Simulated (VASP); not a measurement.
# LaGe2 (P6/mmm) in VASP: notebook

LaGe2 is run at these levels: PBE; tasks: relaxation of cell and atoms, single point.

Program: VASP 6.6.1. These are calculated values, not measurements. Logs are shortened: lines on timing, memory, paths and dates and some standing lists are left out, and cuts for length are marked.

### 1 The cell of the first run

Symmetry: P6/mmm, No. 191, hexagonal system. The conventional cell has a = 4.354 Å, b = 4.354 Å, c = 4.289 Å, α = 90.00°, β = 90.00°, γ = 120.00°. Within 4.4 Å of La (site symmetry 6/mmm) lie 12 Ge at 3.30 Å and 8 La at 4.29 to 4.35 Å. Ge (site symmetry -6m2) has 3 Ge at 2.51 Å and 6 La at 3.30 Å within 3.4 Å.

The cell was generated, and may not be a known phase.

### 2 Relaxation of cell and atoms, PBE

File INCAR:

```
SYSTEM = LaGe2
PREC = Accurate
ENCUT = 600
EDIFF = 1E-7
ISMEAR = 0
SIGMA = 0.1
LREAL = .FALSE.
LASPH = .TRUE.
NELM = 100
ALGO = Normal
ISIF = 3
LWAVE = .FALSE.
LCHARG = .FALSE.
GGA = PE
IBRION = 2
NSW = 100
EDIFFG = -0.01
```

File KPOINTS:

```
Automatic mesh
0
G
  12 12 12
  0 0 0
```

File POSCAR:

```
LaGe2
1.0
    4.3542577100      0.0000000000      0.0000000000
   -2.1771288500      3.7708977900      0.0000000000
    0.0000000000      0.0000000000      4.2894344100
La Ge
1 2
Direct
    0.0000000000      0.0000000000      0.0000000000
    0.3333333300      0.6666666700      0.5000000000
    0.6666666700      0.3333333300      0.5000000000
```

Potentials or basis: VASP PAW PBE potentials, release 64 (La, Ge_d).

Command:

```console
$ cat potpaw_PBE.64/La/POTCAR potpaw_PBE.64/Ge_d/POTCAR > POTCAR
$ mpirun -np 1 vasp_std > vasp.out
```

OUTCAR:

```text
SYSTEM = LaGe2
   PREC = Accurate
   ENCUT = 600
   EDIFF = 1E-7
   ISMEAR = 0
   LREAL = .FALSE.
   LASPH = .TRUE.
   NELM = 100
   ISIF = 3
   GGA = PE
   IBRION = 2
   NSW = 100
   EDIFFG = -0.01

 ion  position               nearest neighbor table
   1  0.000  0.000  0.000-
   2  0.333  0.667  0.500-   3 2.51   3 2.51   3 2.51
   3  0.667  0.333  0.500-   2 2.51   2 2.51   2 2.51

  LATTYP: Found a hexagonal cell.
 ALAT       =     4.3542577100
 C/A-ratio  =     0.9851126634

  Lattice vectors:

 A1 = (   4.3542577100,   0.0000000000,   0.0000000000)
 A2 = (  -2.1771288500,   3.7708977900,   0.0000000000)
 A3 = (   0.0000000000,   0.0000000000,   4.2894344100)

Analysis of symmetry for initial positions (statically):
=====================================================================
 Subroutine PRICEL returns:
 Original cell was already a primitive cell.

 Routine SETGRP: Setting up the symmetry group for a
 hexagonal supercell.

 Subroutine GETGRP returns: Found 24 space group operations
 (whereof 24 operations were pure point group operations)
 out of a pool of 24 trial point group operations.

The static configuration has the point symmetry D_6h.

Analysis of symmetry for dynamics (positions and initial velocities):
=====================================================================
 Subroutine PRICEL returns:
 Original cell was already a primitive cell.

 Routine SETGRP: Setting up the symmetry group for a
 hexagonal supercell.

 Subroutine GETGRP returns: Found 24 space group operations
 (whereof 24 operations were pure point group operations)
 out of a pool of 24 trial point group operations.

The dynamic configuration has the point symmetry D_6h.

 Subroutine INISYM returns: Found 24 space group operations
 (whereof 24 operations are pure point group operations),
 and found     1 'primitive' translations

----------------------------------------------------------------------------------------

                                     Primitive cell

  volume of cell :      70.4302

  direct lattice vectors                    reciprocal lattice vectors
     4.354257710  0.000000000  0.000000000     0.229660270  0.132594418  0.000000000
    -2.177128850  3.770897790  0.000000000     0.000000000  0.265188837  0.000000000
     0.000000000  0.000000000  4.289434410     0.000000000  0.000000000  0.233130969

  length of vectors
     4.354257710  4.354257706  4.289434410     0.265188837  0.265188837  0.233130969

  position of ions in fractional coordinates (direct lattice)
[... 92 lines left out ...]
   NELECT =      39.0000    total number of electrons
   NUPDOWN=      -1.0000    fix difference up-down
   EMIN   =  10.00;   EMAX   =-10.00  energy-range for DOS
   EFERMI =   0.00;   METHOD = LEGACY
   ISMEAR =     0;   SIGMA  =   0.10  broadening in eV -4-tet -1-fermi 0-gaus
   EFERMI_NEDOS =   21; number of points for ismear=-14 and -15
   IALGO  =     38    algorithm
   IMIX   =      4    mixing-type and parameters
     AMIX     =   0.40;   BMIX     =  1.00
     AMIX_MAG =   1.60;   BMIX_MAG =  1.00
  volume/ion in A,a.u.               =      23.48       158.43
  Fermi-wavevector in a.u.,A,eV,Ry     =   1.344343  2.540440 24.589236  1.807258
  Thomas-Fermi vector in A             =   2.472344
   LORBIT       =      0    0 simple, 1 ext, 2 COOP (PROOUT), +10 PAW based schemes
   GGA     = PE    functional components
   LHFCALC =     F    Hartree Fock is set to
   AEXX    =    0.0000 exact exchange contribution
   IVDW    =     0    specifies the selected vdW correction
   LEPSILON=     F    determine dielectric tensor
   LRPA    =     F    only Hartree local field effects (RPA)
 conjugate gradient relaxation of ions
 non-spin polarized calculation
 Gauss-broadening in eV      SIGMA  =   0.10
  energy-cutoff  :      600.00
  volume of cell :       70.43
 maximum number of plane-waves:      2375
 NGX is ok and might be reduce to    36
   NGX = 17   NGY = 17   NGZ = 17

--------------------------------------- Ionic step        1  -------------------------------------------

 number of electron      38.9999991 magnetization

 Free energy of the ion-electron system (eV)
  ---------------------------------------------------
  ext. energy  EPLUGINS =         0.00000000
  ---------------------------------------------------
  free energy    TOTEN  =       -15.86250656 eV

  energy without entropy =      -15.85221917  energy(sigma->0) =      -15.85736287

------------------------ aborting loop because EDIFF is reached ----------------------------------------

  FORCE on cell =-STRESS in cart. coord.  units (eV):
  Direction    XX          YY          ZZ          XY          YZ          ZX
  --------------------------------------------------------------------------------------
  -------------------------------------------------------------------------------------
  Total        1.7108263      1.7108263      0.3749458      0.0000000      0.0000000     -0.0000000
  in kB       38.9186342     38.9186342      8.5294333      0.0000001      0.0000000     -0.0000000
  external PRESSURE =      28.7889005 kB  Pullay stress =       0.0000000 kB
[... 135 lines left out ...]
--------------------------------------- Ionic step        5  -------------------------------------------

 number of electron      38.9999997 magnetization

 Free energy of the ion-electron system (eV)
  ---------------------------------------------------
  ext. energy  EPLUGINS =         0.00000000
  ---------------------------------------------------
  free energy    TOTEN  =       -15.90364159 eV

  energy without entropy =      -15.89470194  energy(sigma->0) =      -15.89917176

 E-fermi :   7.4415     XC(G=0): -10.4692

 val. band max:        7.4354979212   @ k =   0.3333   0.0833   0.1667
 cond. band min:       7.4456660663   @ k =   0.0833   0.0833   0.2500
 fundamental gap:      0.0101681450
 Fermi energy:         7.4415062242

 k-point     1 :       0.0000    0.0000    0.0000
  band No.  band energies     occupation
      1     -25.4128      2.00000
      2     -17.0770      2.00000
      3     -17.0770      2.00000
      4     -17.0216      2.00000
      5     -17.0060      2.00000
      6     -17.0060      2.00000
[... 613 lines left out ...]
     22       8.9258      0.00000
     23       9.2628      0.00000

 [... further k-points ...]

------------------------ aborting loop because EDIFF is reached ----------------------------------------

  FORCE on cell =-STRESS in cart. coord.  units (eV):
  Direction    XX          YY          ZZ          XY          YZ          ZX
  --------------------------------------------------------------------------------------
  -------------------------------------------------------------------------------------
  Total       -0.0023379     -0.0023379     -0.0189891     -0.0000000     -0.0000000     -0.0000000
  in kB       -0.0511754     -0.0511754     -0.4156632     -0.0000000     -0.0000000     -0.0000000
  external PRESSURE =      -0.1726713 kB  Pullay stress =       0.0000000 kB
[... 18 lines left out ...]
  FREE ENERGIE OF THE ION-ELECTRON SYSTEM (eV)
  ---------------------------------------------------
  free  energy   TOTEN  =       -15.9036415873 eV

  energy  without entropy=      -15.8947019415  energy(sigma->0) =      -15.89917176

 reached required accuracy - stopping structural energy minimisation
```

OSZICAR:

```text
N       E                     dE             d eps       ncg     rms          rms(c)
DAV:   1     0.343045116566E+03    0.34305E+03   -0.19467E+04  6300   0.415E+03
DAV:   2     0.574236239382E+02   -0.28562E+03   -0.28071E+03  7489   0.614E+02
DAV:   3    -0.115440541525E+02   -0.68968E+02   -0.68209E+02  9650   0.246E+02
[... 48 lines left out ...]
DAV:   3    -0.159034230661E+02    0.83095E-02   -0.21583E-02  8743   0.197E+00    0.894E-02
DAV:   4    -0.159036190750E+02   -0.19601E-03   -0.44002E-03  7734   0.895E-01    0.487E-02
DAV:   5    -0.159036384033E+02   -0.19328E-04   -0.32057E-04 11468   0.222E-01    0.232E-02
DAV:   6    -0.159036413845E+02   -0.29812E-05   -0.17689E-05  9743   0.406E-02    0.484E-03
DAV:   7    -0.159036416227E+02   -0.23826E-06   -0.29492E-06 10260   0.180E-02    0.174E-03
DAV:   8    -0.159036415873E+02    0.35421E-07   -0.29705E-07  6430   0.720E-03
   5 F= -.15903642E+02 E0= -.15899172E+02  d E =-.528416E-02
```

Run time: 8.7 min. Hardware: 1 thread of Intel Xeon 6975P-C (Granite Rapids), shared host; peak memory 0.44 GiB.

What came out:

| Item | Value |
| --- | --- |
| Free energy | -15.9036 eV |
| Relaxed volume | 24.40 Å³/atom |
| Relaxed cell | a = 4.466 Å, b = 4.466 Å, c = 4.237 Å, α = 90.00°, β = 90.00°, γ = 120.00° |
| Space group after relaxing (to 0.1 Å) | P6/mmm (No. 191) |
| Energy gained by relaxing | 13.7 meV/atom |
| Ionic steps | 5 |
| Pressure after relaxing | 0.0 GPa |
| Band gap on the k mesh | zero (an odd number of electrons rules out a gap without spin polarisation) |

The path:
```tsv
step	energy change (eV)	largest force (eV/Å)	pressure (GPa)	volume (Å³)
1	0.0000	0.0000	2.88	70.43
2	-0.0324	0.0000	-1.21	74.81
3	-0.0359	0.0000	-0.33	73.73
4	-0.0397	0.0000	-0.18	73.47
5	-0.0411	0.0000	-0.02	73.19
```

Final structure:
```xyz
3
Lattice="4.4664 0.0000 0.0000 -2.2332 3.8680 0.0000 0.0000 0.0000 4.2366" Properties=species:S:1:pos:R:3 pbc="T T T"
La    0.0000    0.0000    0.0000
Ge    0.0000    2.5787    2.1183
Ge    2.2332    1.2893    2.1183
```

Caveat: spin-orbit coupling is left out, which moves the levels of the heavy elements; an odd number of electrons without spin polarisation forces a metal; a magnetic or distorted state may lie lower.

### 3 Single point, PBE

File INCAR:

```
PREC = Accurate
ENCUT = 520
EDIFF = 1E-6
ISMEAR = 0
SIGMA = 0.1
LREAL = False
LASPH = True
NELM = 100
ALGO = Normal
ISIF = 2
LWAVE = False
LCHARG = True
GGA = PE
LELF = True
LVHAR = True
NBANDS = 26
```

File KPOINTS:

```
regular mesh
0
Gamma
  6 6 4
```

POSCAR is that of step 2.

Potentials or basis: VASP PAW PBE potentials, release 64 (La, Ge_d).

Command:

```console
$ cat potpaw_PBE.64/La/POTCAR potpaw_PBE.64/Ge_d/POTCAR > POTCAR
$ mpirun -np 1 vasp_std > vasp.out
```

Run time: 17 s. Hardware: 1 thread of Intel Xeon 6975P-C (Granite Rapids), shared host; peak memory 0.2 GiB.

The run converged. Its results:

```yaml
Free_energy: -15.8586 eV
Pressure: 2.4 GPa
Band_gap_on_the_k_mesh: zero (an odd number of electrons rules out a gap without spin polarisation)
```

Stress tensor (GPa, compression positive):
```
2.84 0.00 0.00
0.00 2.84 0.00
0.00 0.00 1.37
```

Levels at points of the mesh, in eV from the Fermi level:
```tsv
k point	band 17	band 18	band 19	band 20	band 21	band 22	band 23	band 24
(0.00, 0.00, 0.00)	-2.98	-2.98	-1.77	-1.01	0.96	0.96	1.78	1.78
(0.50, 0.00, 0.00)	-3.35	-2.32	-2.27	0.36	1.53	1.75	1.96	1.97
(0.00, 0.00, 0.50)	-2.85	-2.30	-2.30	-0.68	-0.68	0.81	0.90	0.90
(0.50, 0.00, 0.50)	-4.17	-2.74	-1.95	-0.27	1.77	1.81	1.86	1.89
```

Caveat: the k points lie up to 0.37 Å⁻¹ apart, too coarse for converged energies and pressures of a metal; spin-orbit coupling is left out, which moves the levels of the heavy elements; an odd number of electrons without spin polarisation forces a metal; a magnetic or distorted state may lie lower.

The gap in the log of VASP goes by the Fermi energy; the results here count the filled bands.